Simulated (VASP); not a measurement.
# Na2S (Fm-3m) in VASP: notebook, part 3 of 8

VASP 6.6.1.

## 6. Equation of state, PBE, 22.68 Å³/atom

INCAR

```
PREC = Accurate
ENCUT = 900
EDIFF = 1E-8
ISMEAR = 0
SIGMA = 0.05
LREAL = F
LASPH = T
NELM = 100
ALGO = Normal
ISIF = 2
LWAVE = F
LCHARG = F
GGA = PE
ADDGRID = F
```

KPOINTS

```
regular mesh
0
Gamma
  10 10 10
```

POSCAR

```
Na2S
1.0
    0.0000000000      3.2404320826      3.2404320826
    3.2404320826      0.0000000000      3.2404320826
    3.2404320826      3.2404320826      0.0000000000
S Na
1 2
Direct
    0.0000000000      0.0000000000      0.0000000000
    0.7500000000      0.7500000000      0.7500000000
    0.2500000000      0.2500000000      0.2500000000
```

Potentials or basis: VASP PAW PBE potentials, release 64 (S, Na_pv).

On the command line:

```bash
cat potpaw_PBE.64/S/POTCAR potpaw_PBE.64/Na_pv/POTCAR > POTCAR
mpirun -np 1 vasp_std > vasp.out
```

It took 67 s on 1 thread of Intel Xeon Platinum 8488C (Sapphire Rapids), shared host; peak memory 0.34 GiB.

Results (log left out):

```yaml
Free_energy: -9.9652 eV
Pressure: 1.3 GPa
Band_gap_on_the_k_mesh: 2.58 eV, direct
```

## 7. Equation of state, PBE, 24.09 Å³/atom

INCAR is that of step 6.

KPOINTS is that of step 6.

POSCAR

```
Na2S
1.0
    0.0000000000      3.3059129991      3.3059129991
    3.3059129991      0.0000000000      3.3059129991
    3.3059129991      3.3059129991      0.0000000000
S Na
1 2
Direct
    0.0000000000      0.0000000000      0.0000000000
    0.7500000000      0.7500000000      0.7500000000
    0.2500000000      0.2500000000      0.2500000000
```

On the command line:

```bash
cat potpaw_PBE.64/S/POTCAR potpaw_PBE.64/Na_pv/POTCAR > POTCAR
mpirun -np 1 vasp_std > vasp.out
```

It took 63 s on 1 thread of Intel Xeon Platinum 8488C (Sapphire Rapids), shared host; peak memory 0.35 GiB.

The run converged. Its results:

| Quantity | Value |
| --- | --- |
| Free energy | -9.9741 eV |
| Pressure | -0.5 GPa |
| Band gap on the k mesh | 2.38 eV, direct |

## 8. Equation of state, PBE, 22.68 Å³/atom

Edit INCAR of step 7 so:

```diff
@@ -1,4 +1,4 @@
 PREC = Accurate
-ENCUT = 900
-EDIFF = 1E-8
+ENCUT = 220
+EDIFF = 1E-6
 ISMEAR = 0
```

KPOINTS

```
regular mesh
0
Gamma
  3 3 3
```

POSCAR

```
Na2S
1.0
    0.0000000000      3.2404320826      3.2404320826
    3.2404320826      0.0000000000      3.2404320826
    3.2404320826      3.2404320826      0.0000000000
S Na
1 2
Direct
    0.0000000000      0.0000000000      0.0000000000
    0.7500000000      0.7500000000      0.7500000000
    0.2500000000      0.2500000000      0.2500000000
```

On the command line:

```bash
cat potpaw_PBE.64/S/POTCAR potpaw_PBE.64/Na_pv/POTCAR > POTCAR
mpirun -np 1 vasp_std > vasp.out
```

It took 2.1 s on 1 thread of Intel Xeon Platinum 8488C (Sapphire Rapids), shared host; peak memory 0.12 GiB.

The run converged, but a check on its numbers failed (symmetry, net force, bounds or a known fault of this set-up), so they aren't taken as properties of the crystal.

Caveat: the k mesh is coarse (spacing up to 0.56 Å⁻¹), so the values aren't converged; the cutoff lies under the usual one of these potentials, so the numbers hold a large basis-set error.

## 9. Equation of state, PBE, 24.09 Å³/atom

INCAR is that of step 8.

KPOINTS is that of step 8.

POSCAR

```
Na2S
1.0
    0.0000000000      3.3059129991      3.3059129991
    3.3059129991      0.0000000000      3.3059129991
    3.3059129991      3.3059129991      0.0000000000
S Na
1 2
Direct
    0.0000000000      0.0000000000      0.0000000000
    0.7500000000      0.7500000000      0.7500000000
    0.2500000000      0.2500000000      0.2500000000
```

Potentials or basis: VASP PAW PBE potentials, release 64 (S, Na_pv).

On the command line:

```bash
cat potpaw_PBE.64/S/POTCAR potpaw_PBE.64/Na_pv/POTCAR > POTCAR
mpirun -np 1 vasp_std > vasp.out
```

Wall time 2.2 s (1 thread of Intel Xeon Platinum 8488C (Sapphire Rapids), shared host); peak memory 0.12 GiB.

The run converged, but a check on its numbers failed (symmetry, net force, bounds or a known fault of this set-up), so they aren't taken as properties of the crystal.

Caveat: the k mesh is coarse (spacing up to 0.55 Å⁻¹), so the values aren't converged; the cutoff lies under the usual one of these potentials, so the numbers hold a large basis-set error.

## 10. Equation of state, PBE, 22.68 Å³/atom

Edit INCAR of step 9 so:

```diff
@@ -1,3 +1,3 @@
 PREC = Accurate
-ENCUT = 220
+ENCUT = 340
 EDIFF = 1E-6
```

KPOINTS is that of step 9.

POSCAR

```
Na2S
1.0
    0.0000000000      3.2404320826      3.2404320826
    3.2404320826      0.0000000000      3.2404320826
    3.2404320826      3.2404320826      0.0000000000
S Na
1 2
Direct
    0.0000000000      0.0000000000      0.0000000000
    0.7500000000      0.7500000000      0.7500000000
    0.2500000000      0.2500000000      0.2500000000
```

On the command line:

```bash
cat potpaw_PBE.64/S/POTCAR potpaw_PBE.64/Na_pv/POTCAR > POTCAR
mpirun -np 1 vasp_std > vasp.out
```

Wall time 2.8 s (1 thread of Intel Xeon Platinum 8488C (Sapphire Rapids), shared host); peak memory 0.14 GiB.

The run converged, but some of its settings lie outside the range that counts as converged, so its numbers aren't taken as properties of the crystal.

Results:

| Quantity | Value |
| --- | --- |
| Free energy | -9.9353 eV |
| Pressure | 1.3 GPa |
| Band gap on the k mesh | 2.56 eV, direct |

Caveat: the k mesh is coarse (spacing up to 0.56 Å⁻¹), so the values aren't converged.

## 11. Equation of state, PBE, 24.09 Å³/atom

INCAR is that of step 10.

KPOINTS is that of step 10.

POSCAR

```
Na2S
1.0
    0.0000000000      3.3059129991      3.3059129991
    3.3059129991      0.0000000000      3.3059129991
    3.3059129991      3.3059129991      0.0000000000
S Na
1 2
Direct
    0.0000000000      0.0000000000      0.0000000000
    0.7500000000      0.7500000000      0.7500000000
    0.2500000000      0.2500000000      0.2500000000
```

On the command line:

```bash
cat potpaw_PBE.64/S/POTCAR potpaw_PBE.64/Na_pv/POTCAR > POTCAR
mpirun -np 1 vasp_std > vasp.out
```

It took 2.6 s on 1 thread of Intel Xeon Platinum 8488C (Sapphire Rapids), shared host; peak memory 0.14 GiB.

The run converged, but some of its settings lie outside the range that counts as converged, so its numbers aren't taken as properties of the crystal.

What came out:

| Quantity | Value |
| --- | --- |
| Free energy | -9.9463 eV |
| Pressure | -0.5 GPa |
| Band gap on the k mesh | 2.37 eV, direct |

Caveat: the k mesh is coarse (spacing up to 0.55 Å⁻¹), so the values aren't converged.

## 12. Equation of state, PBE, 22.68 Å³/atom

Edit INCAR of step 11 so:

```diff
@@ -1,3 +1,3 @@
 PREC = Accurate
-ENCUT = 340
+ENCUT = 400
 EDIFF = 1E-6
```

KPOINTS is that of step 11.

POSCAR

```
Na2S
1.0
    0.0000000000      3.2404320826      3.2404320826
    3.2404320826      0.0000000000      3.2404320826
    3.2404320826      3.2404320826      0.0000000000
S Na
1 2
Direct
    0.0000000000      0.0000000000      0.0000000000
    0.7500000000      0.7500000000      0.7500000000
    0.2500000000      0.2500000000      0.2500000000
```

Potentials or basis: VASP PAW PBE potentials, release 64 (S, Na_pv).

On the command line:

```bash
cat potpaw_PBE.64/S/POTCAR potpaw_PBE.64/Na_pv/POTCAR > POTCAR
mpirun -np 1 vasp_std > vasp.out
```

Run time: 3.4 s. Hardware: 1 thread of Intel Xeon Platinum 8488C (Sapphire Rapids), shared host; peak memory 0.15 GiB.

These settings aren't checked as converged: the numbers below hold their error.

What came out:

| Quantity | Value |
| --- | --- |
| Free energy | -9.9353 eV |
| Pressure | 1.1 GPa |
| Band gap on the k mesh | 2.56 eV, direct |

Caveat: the k mesh is coarse (spacing up to 0.56 Å⁻¹), so the values aren't converged.

## 13. Equation of state, PBE, 24.09 Å³/atom

INCAR is that of step 12.

KPOINTS is that of step 12.

POSCAR

```
Na2S
1.0
    0.0000000000      3.3059129991      3.3059129991
    3.3059129991      0.0000000000      3.3059129991
    3.3059129991      3.3059129991      0.0000000000
S Na
1 2
Direct
    0.0000000000      0.0000000000      0.0000000000
    0.7500000000      0.7500000000      0.7500000000
    0.2500000000      0.2500000000      0.2500000000
```

On the command line:

```bash
cat potpaw_PBE.64/S/POTCAR potpaw_PBE.64/Na_pv/POTCAR > POTCAR
mpirun -np 1 vasp_std > vasp.out
```

It took 3.1 s on 1 thread of Intel Xeon Platinum 8488C (Sapphire Rapids), shared host; peak memory 0.15 GiB.

The run converged, but some of its settings lie outside the range that counts as converged, so its numbers aren't taken as properties of the crystal.

What came out:

* Free energy: -9.9461 eV
* Pressure: -0.6 GPa
* Band gap on the k mesh: 2.37 eV, direct

Caveat: the k mesh is coarse (spacing up to 0.55 Å⁻¹), so the values aren't converged.

## 14. Equation of state, PBE, 22.68 Å³/atom

Edit INCAR of step 13 so:

```diff
@@ -1,3 +1,3 @@
 PREC = Accurate
-ENCUT = 400
+ENCUT = 460
 EDIFF = 1E-6
```

KPOINTS is that of step 13.

POSCAR

```
Na2S
1.0
    0.0000000000      3.2404320826      3.2404320826
    3.2404320826      0.0000000000      3.2404320826
    3.2404320826      3.2404320826      0.0000000000
S Na
1 2
Direct
    0.0000000000      0.0000000000      0.0000000000
    0.7500000000      0.7500000000      0.7500000000
    0.2500000000      0.2500000000      0.2500000000
```

On the command line:

```bash
cat potpaw_PBE.64/S/POTCAR potpaw_PBE.64/Na_pv/POTCAR > POTCAR
mpirun -np 1 vasp_std > vasp.out
```

It took 3.3 s on 1 thread of Intel Xeon Platinum 8488C (Sapphire Rapids), shared host; peak memory 0.16 GiB.

The run converged, but some of its settings lie outside the range that counts as converged, so its numbers aren't taken as properties of the crystal.

Results:

| Quantity | Value |
| --- | --- |
| Free energy | -9.9352 eV |
| Pressure | 1.2 GPa |
| Band gap on the k mesh | 2.56 eV, direct |

Caveat: the k mesh is coarse (spacing up to 0.56 Å⁻¹), so the values aren't converged.

## 15. Equation of state, PBE, 24.09 Å³/atom

INCAR is that of step 14.

KPOINTS is that of step 14.

POSCAR

```
Na2S
1.0
    0.0000000000      3.3059129991      3.3059129991
    3.3059129991      0.0000000000      3.3059129991
    3.3059129991      3.3059129991      0.0000000000
S Na
1 2
Direct
    0.0000000000      0.0000000000      0.0000000000
    0.7500000000      0.7500000000      0.7500000000
    0.2500000000      0.2500000000      0.2500000000
```

Potentials or basis: VASP PAW PBE potentials, release 64 (S, Na_pv).

On the command line:

```bash
cat potpaw_PBE.64/S/POTCAR potpaw_PBE.64/Na_pv/POTCAR > POTCAR
mpirun -np 1 vasp_std > vasp.out
```

Run time: 4 s. Hardware: 1 thread of Intel Xeon Platinum 8488C (Sapphire Rapids), shared host; peak memory 0.18 GiB.

The run converged, but some of its settings lie outside the range that counts as converged, so its numbers aren't taken as properties of the crystal.

Results:

```yaml
Free_energy: -9.9461 eV
Pressure: -0.5 GPa
Band_gap_on_the_k_mesh: 2.37 eV, direct
```

Caveat: the k mesh is coarse (spacing up to 0.55 Å⁻¹), so the values aren't converged.

## 16. Equation of state, PBE, 22.68 Å³/atom

Edit INCAR of step 15 so:

```diff
@@ -1,3 +1,3 @@
 PREC = Accurate
-ENCUT = 460
+ENCUT = 520
 EDIFF = 1E-6
```

KPOINTS is that of step 15.

POSCAR

```
Na2S
1.0
    0.0000000000      3.2404320826      3.2404320826
    3.2404320826      0.0000000000      3.2404320826
    3.2404320826      3.2404320826      0.0000000000
S Na
1 2
Direct
    0.0000000000      0.0000000000      0.0000000000
    0.7500000000      0.7500000000      0.7500000000
    0.2500000000      0.2500000000      0.2500000000
```

On the command line:

```bash
cat potpaw_PBE.64/S/POTCAR potpaw_PBE.64/Na_pv/POTCAR > POTCAR
mpirun -np 1 vasp_std > vasp.out
```

It took 4.1 s on 1 thread of Intel Xeon Platinum 8488C (Sapphire Rapids), shared host; peak memory 0.19 GiB.

These settings aren't checked as converged: the numbers below hold their error.

Results:

| Item | Value |
| --- | --- |
| Free energy | -9.9353 eV |
| Pressure | 1.3 GPa |
| Band gap on the k mesh | 2.56 eV, direct |

Caveat: the k mesh is coarse (spacing up to 0.56 Å⁻¹), so the values aren't converged.

## 17. Equation of state, PBE, 24.09 Å³/atom

INCAR is that of step 16.

KPOINTS is that of step 16.

POSCAR

```
Na2S
1.0
    0.0000000000      3.3059129991      3.3059129991
    3.3059129991      0.0000000000      3.3059129991
    3.3059129991      3.3059129991      0.0000000000
S Na
1 2
Direct
    0.0000000000      0.0000000000      0.0000000000
    0.7500000000      0.7500000000      0.7500000000
    0.2500000000      0.2500000000      0.2500000000
```

On the command line:

```bash
cat potpaw_PBE.64/S/POTCAR potpaw_PBE.64/Na_pv/POTCAR > POTCAR
mpirun -np 1 vasp_std > vasp.out
```

It took 4.2 s on 1 thread of Intel Xeon Platinum 8488C (Sapphire Rapids), shared host; peak memory 0.18 GiB.

The run converged, but some of its settings lie outside the range that counts as converged, so its numbers aren't taken as properties of the crystal.

What came out:

| Item | Value |
| --- | --- |
| Free energy | -9.9462 eV |
| Pressure | -0.5 GPa |
| Band gap on the k mesh | 2.37 eV, direct |

Caveat: the k mesh is coarse (spacing up to 0.55 Å⁻¹), so the values aren't converged.

## 18. Equation of state, PBE, 22.68 Å³/atom

Edit INCAR of step 17 so:

```diff
@@ -1,3 +1,3 @@
 PREC = Accurate
-ENCUT = 520
+ENCUT = 220
 EDIFF = 1E-6
```

KPOINTS

```
regular mesh
0
Gamma
  5 5 5
```

POSCAR

```
Na2S
1.0
    0.0000000000      3.2404320826      3.2404320826
    3.2404320826      0.0000000000      3.2404320826
    3.2404320826      3.2404320826      0.0000000000
S Na
1 2
Direct
    0.0000000000      0.0000000000      0.0000000000
    0.7500000000      0.7500000000      0.7500000000
    0.2500000000      0.2500000000      0.2500000000
```

Potentials or basis: VASP PAW PBE potentials, release 64 (S, Na_pv).

On the command line:

```bash
cat potpaw_PBE.64/S/POTCAR potpaw_PBE.64/Na_pv/POTCAR > POTCAR
mpirun -np 1 vasp_std > vasp.out
```

Run time: 2.8 s. Hardware: 1 thread of Intel Xeon Platinum 8488C (Sapphire Rapids), shared host; peak memory 0.13 GiB.

The run converged, but a check on its numbers failed (symmetry, net force, bounds or a known fault of this set-up), so they aren't taken as properties of the crystal.

Caveat: the cutoff lies under the usual one of these potentials, so the numbers hold a large basis-set error.

## 19. Equation of state, PBE, 24.09 Å³/atom

INCAR is that of step 18.

KPOINTS is that of step 18.

POSCAR

```
Na2S
1.0
    0.0000000000      3.3059129991      3.3059129991
    3.3059129991      0.0000000000      3.3059129991
    3.3059129991      3.3059129991      0.0000000000
S Na
1 2
Direct
    0.0000000000      0.0000000000      0.0000000000
    0.7500000000      0.7500000000      0.7500000000
    0.2500000000      0.2500000000      0.2500000000
```

On the command line:

```bash
cat potpaw_PBE.64/S/POTCAR potpaw_PBE.64/Na_pv/POTCAR > POTCAR
mpirun -np 1 vasp_std > vasp.out
```

It took 3.3 s on 1 thread of Intel Xeon Platinum 8488C (Sapphire Rapids), shared host; peak memory 0.13 GiB.

The run converged, but a check on its numbers failed (symmetry, net force, bounds or a known fault of this set-up), so they aren't taken as properties of the crystal.

Caveat: the cutoff lies under the usual one of these potentials, so the numbers hold a large basis-set error.

## 20. Equation of state, PBE, 22.68 Å³/atom

Edit INCAR of step 19 so:

```diff
@@ -1,3 +1,3 @@
 PREC = Accurate
-ENCUT = 220
+ENCUT = 650
 EDIFF = 1E-6
```

KPOINTS

```
regular mesh
0
Gamma
  3 3 3
```

POSCAR

```
Na2S
1.0
    0.0000000000      3.2404320826      3.2404320826
    3.2404320826      0.0000000000      3.2404320826
    3.2404320826      3.2404320826      0.0000000000
S Na
1 2
Direct
    0.0000000000      0.0000000000      0.0000000000
    0.7500000000      0.7500000000      0.7500000000
    0.2500000000      0.2500000000      0.2500000000
```

On the command line:

```bash
cat potpaw_PBE.64/S/POTCAR potpaw_PBE.64/Na_pv/POTCAR > POTCAR
mpirun -np 1 vasp_std > vasp.out
```

Wall time 5.8 s (1 thread of Intel Xeon Platinum 8488C (Sapphire Rapids), shared host); peak memory 0.22 GiB.

These settings aren't checked as converged: the numbers below hold their error.

What came out:

| Item | Value |
| --- | --- |
| Free energy | -9.9354 eV |
| Pressure | 1.3 GPa |
| Band gap on the k mesh | 2.56 eV, direct |

Caveat: the k mesh is coarse (spacing up to 0.56 Å⁻¹), so the values aren't converged.

## 21. Equation of state, PBE, 24.09 Å³/atom

INCAR is that of step 20.

KPOINTS is that of step 20.

POSCAR

```
Na2S
1.0
    0.0000000000      3.3059129991      3.3059129991
    3.3059129991      0.0000000000      3.3059129991
    3.3059129991      3.3059129991      0.0000000000
S Na
1 2
Direct
    0.0000000000      0.0000000000      0.0000000000
    0.7500000000      0.7500000000      0.7500000000
    0.2500000000      0.2500000000      0.2500000000
```

Potentials or basis: VASP PAW PBE potentials, release 64 (S, Na_pv).

On the command line:

```bash
cat potpaw_PBE.64/S/POTCAR potpaw_PBE.64/Na_pv/POTCAR > POTCAR
mpirun -np 1 vasp_std > vasp.out
```

It took 5.4 s on 1 thread of Intel Xeon Platinum 8488C (Sapphire Rapids), shared host; peak memory 0.22 GiB.

These settings aren't checked as converged: the numbers below hold their error.

What came out:

```
Free energy            : -9.9463 eV
Pressure               : -0.5 GPa
Band gap on the k mesh : 2.37 eV, direct
```

Caveat: the k mesh is coarse (spacing up to 0.55 Å⁻¹), so the values aren't converged.

## 22. Equation of state, PBE, 22.68 Å³/atom

Edit INCAR of step 21 so:

```diff
@@ -1,3 +1,3 @@
 PREC = Accurate
-ENCUT = 650
+ENCUT = 220
 EDIFF = 1E-6
```

KPOINTS

```
regular mesh
0
Gamma
  6 6 6
```

POSCAR

```
Na2S
1.0
    0.0000000000      3.2404320826      3.2404320826
    3.2404320826      0.0000000000      3.2404320826
    3.2404320826      3.2404320826      0.0000000000
S Na
1 2
Direct
    0.0000000000      0.0000000000      0.0000000000
    0.7500000000      0.7500000000      0.7500000000
    0.2500000000      0.2500000000      0.2500000000
```

On the command line:

```bash
cat potpaw_PBE.64/S/POTCAR potpaw_PBE.64/Na_pv/POTCAR > POTCAR
mpirun -np 1 vasp_std > vasp.out
```

It took 3.7 s on 1 thread of Intel Xeon Platinum 8488C (Sapphire Rapids), shared host; peak memory 0.12 GiB.

The run converged, but a check on its numbers failed (symmetry, net force, bounds or a known fault of this set-up), so they aren't taken as properties of the crystal.

Caveat: the cutoff lies under the usual one of these potentials, so the numbers hold a large basis-set error.

## 23. Equation of state, PBE, 24.09 Å³/atom

INCAR is that of step 22.

KPOINTS is that of step 22.

POSCAR

```
Na2S
1.0
    0.0000000000      3.3059129991      3.3059129991
    3.3059129991      0.0000000000      3.3059129991
    3.3059129991      3.3059129991      0.0000000000
S Na
1 2
Direct
    0.0000000000      0.0000000000      0.0000000000
    0.7500000000      0.7500000000      0.7500000000
    0.2500000000      0.2500000000      0.2500000000
```

On the command line:

```bash
cat potpaw_PBE.64/S/POTCAR potpaw_PBE.64/Na_pv/POTCAR > POTCAR
mpirun -np 1 vasp_std > vasp.out
```

Run time: 3.8 s. Hardware: 1 thread of Intel Xeon Platinum 8488C (Sapphire Rapids), shared host; peak memory 0.12 GiB.

The run converged, but a check on its numbers failed (symmetry, net force, bounds or a known fault of this set-up), so they aren't taken as properties of the crystal.

Caveat: the cutoff lies under the usual one of these potentials, so the numbers hold a large basis-set error.

## 24. Equation of state, PBE, 22.68 Å³/atom

Edit INCAR of step 23 so:

```diff
@@ -1,3 +1,3 @@
 PREC = Accurate
-ENCUT = 220
+ENCUT = 340
 EDIFF = 1E-6
```

KPOINTS

```
regular mesh
0
Gamma
  5 5 5
```

POSCAR

```
Na2S
1.0
    0.0000000000      3.2404320826      3.2404320826
    3.2404320826      0.0000000000      3.2404320826
    3.2404320826      3.2404320826      0.0000000000
S Na
1 2
Direct
    0.0000000000      0.0000000000      0.0000000000
    0.7500000000      0.7500000000      0.7500000000
    0.2500000000      0.2500000000      0.2500000000
```

Potentials or basis: VASP PAW PBE potentials, release 64 (S, Na_pv).

On the command line:

```bash
cat potpaw_PBE.64/S/POTCAR potpaw_PBE.64/Na_pv/POTCAR > POTCAR
mpirun -np 1 vasp_std > vasp.out
```

It took 4.5 s on 1 thread of Intel Xeon Platinum 8488C (Sapphire Rapids), shared host; peak memory 0.14 GiB.

These settings aren't checked as converged: the numbers below hold their error.

Results:

```yaml
Free_energy: -9.9646 eV
Pressure: 1.2 GPa
Band_gap_on_the_k_mesh: 2.58 eV, direct
```

## 25. Equation of state, PBE, 24.09 Å³/atom

INCAR is that of step 24.

KPOINTS is that of step 24.

POSCAR

```
Na2S
1.0
    0.0000000000      3.3059129991      3.3059129991
    3.3059129991      0.0000000000      3.3059129991
    3.3059129991      3.3059129991      0.0000000000
S Na
1 2
Direct
    0.0000000000      0.0000000000      0.0000000000
    0.7500000000      0.7500000000      0.7500000000
    0.2500000000      0.2500000000      0.2500000000
```

On the command line:

```bash
cat potpaw_PBE.64/S/POTCAR potpaw_PBE.64/Na_pv/POTCAR > POTCAR
mpirun -np 1 vasp_std > vasp.out
```

Run time: 4 s. Hardware: 1 thread of Intel Xeon Platinum 8488C (Sapphire Rapids), shared host; peak memory 0.14 GiB.

The run converged, but some of its settings lie outside the range that counts as converged, so its numbers aren't taken as properties of the crystal.

Results:

| Property | Result |
| --- | --- |
| Free energy | -9.9737 eV |
| Pressure | -0.6 GPa |
| Band gap on the k mesh | 2.38 eV, direct |

(Part 3 of 8 ends here.)
